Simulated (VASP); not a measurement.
Set up this calculation in VASP 6.6.1, as the native input.

```
Task                   : md scan
Functional             : LDA
Potentials or basis    : VASP PAW LDA potentials, release 64 (K_pv, Cl)
Cutoff                 : 340 eV
k mesh                 : 4 × 4 × 4
Occupations            : gaussian, width 0.03 eV
Spin                   : no spin polarisation
Mode name              : optical mode at Gamma along x
Step ang               : 0.02
Start ang              : -0.08
Mode mass amu          : 18.5924
Ladder                 : scan
Ladder role            : base
Further INCAR settings : ALGO = Normal; EDIFF = 1e-07; ISYM = 0; IBRION = 0; POTIM = 1; NSW = 9
```

The structure of KCl (Sylvite) lies in POSCAR:

```
KCl
1.0
    0.0000000000      3.1464700000      3.1464700000
    3.1464700000      0.0000000000      3.1464700000
    3.1464700000      3.1464700000      0.0000000000
K Cl
1 1
Direct
    0.0060452587     -0.0060452587     -0.0060452587
    0.4933325998      0.5066674002      0.5066674002

    0.0095106126   0.0000000000   0.0000000000
   -0.0104893874   0.0000000000   0.0000000000
```

One way to write it, as run:

INCAR

```
SYSTEM = KCl
  ALGO = Normal
  EDIFF = 1E-7
  ENCUT = 340
  GGA = CA
  IBRION = 0
  ISMEAR = 0
  ISYM = 0
  KPAR = 2
  LASPH = .True.
  LCHARG = .False.
  LREAL = .False.
  LWAVE = .False.
  NELMIN = 4
  NSW = 9
  POTIM = 1
  PREC = Accurate
  SIGMA = 0.03
  SMASS = -2
```

KPOINTS

```
Automatic mesh
0
Gamma
  4 4 4
  0 0 0
```

Potentials or basis: VASP PAW LDA potentials, release 64 (K_pv, Cl).

Launch:

```sh
$ cat potpaw_LDA.64/K_pv/POTCAR potpaw_LDA.64/Cl/POTCAR > POTCAR
$ mpirun -np 2 vasp_std > vasp.out
```

It took 25 s on 2 MPI ranks on Intel(R) Xeon(R) Platinum 8259CL CPU @ 2.50GHz (Skylake/Cascade Lake) (shared host), peak memory 0.15 GiB a rank.
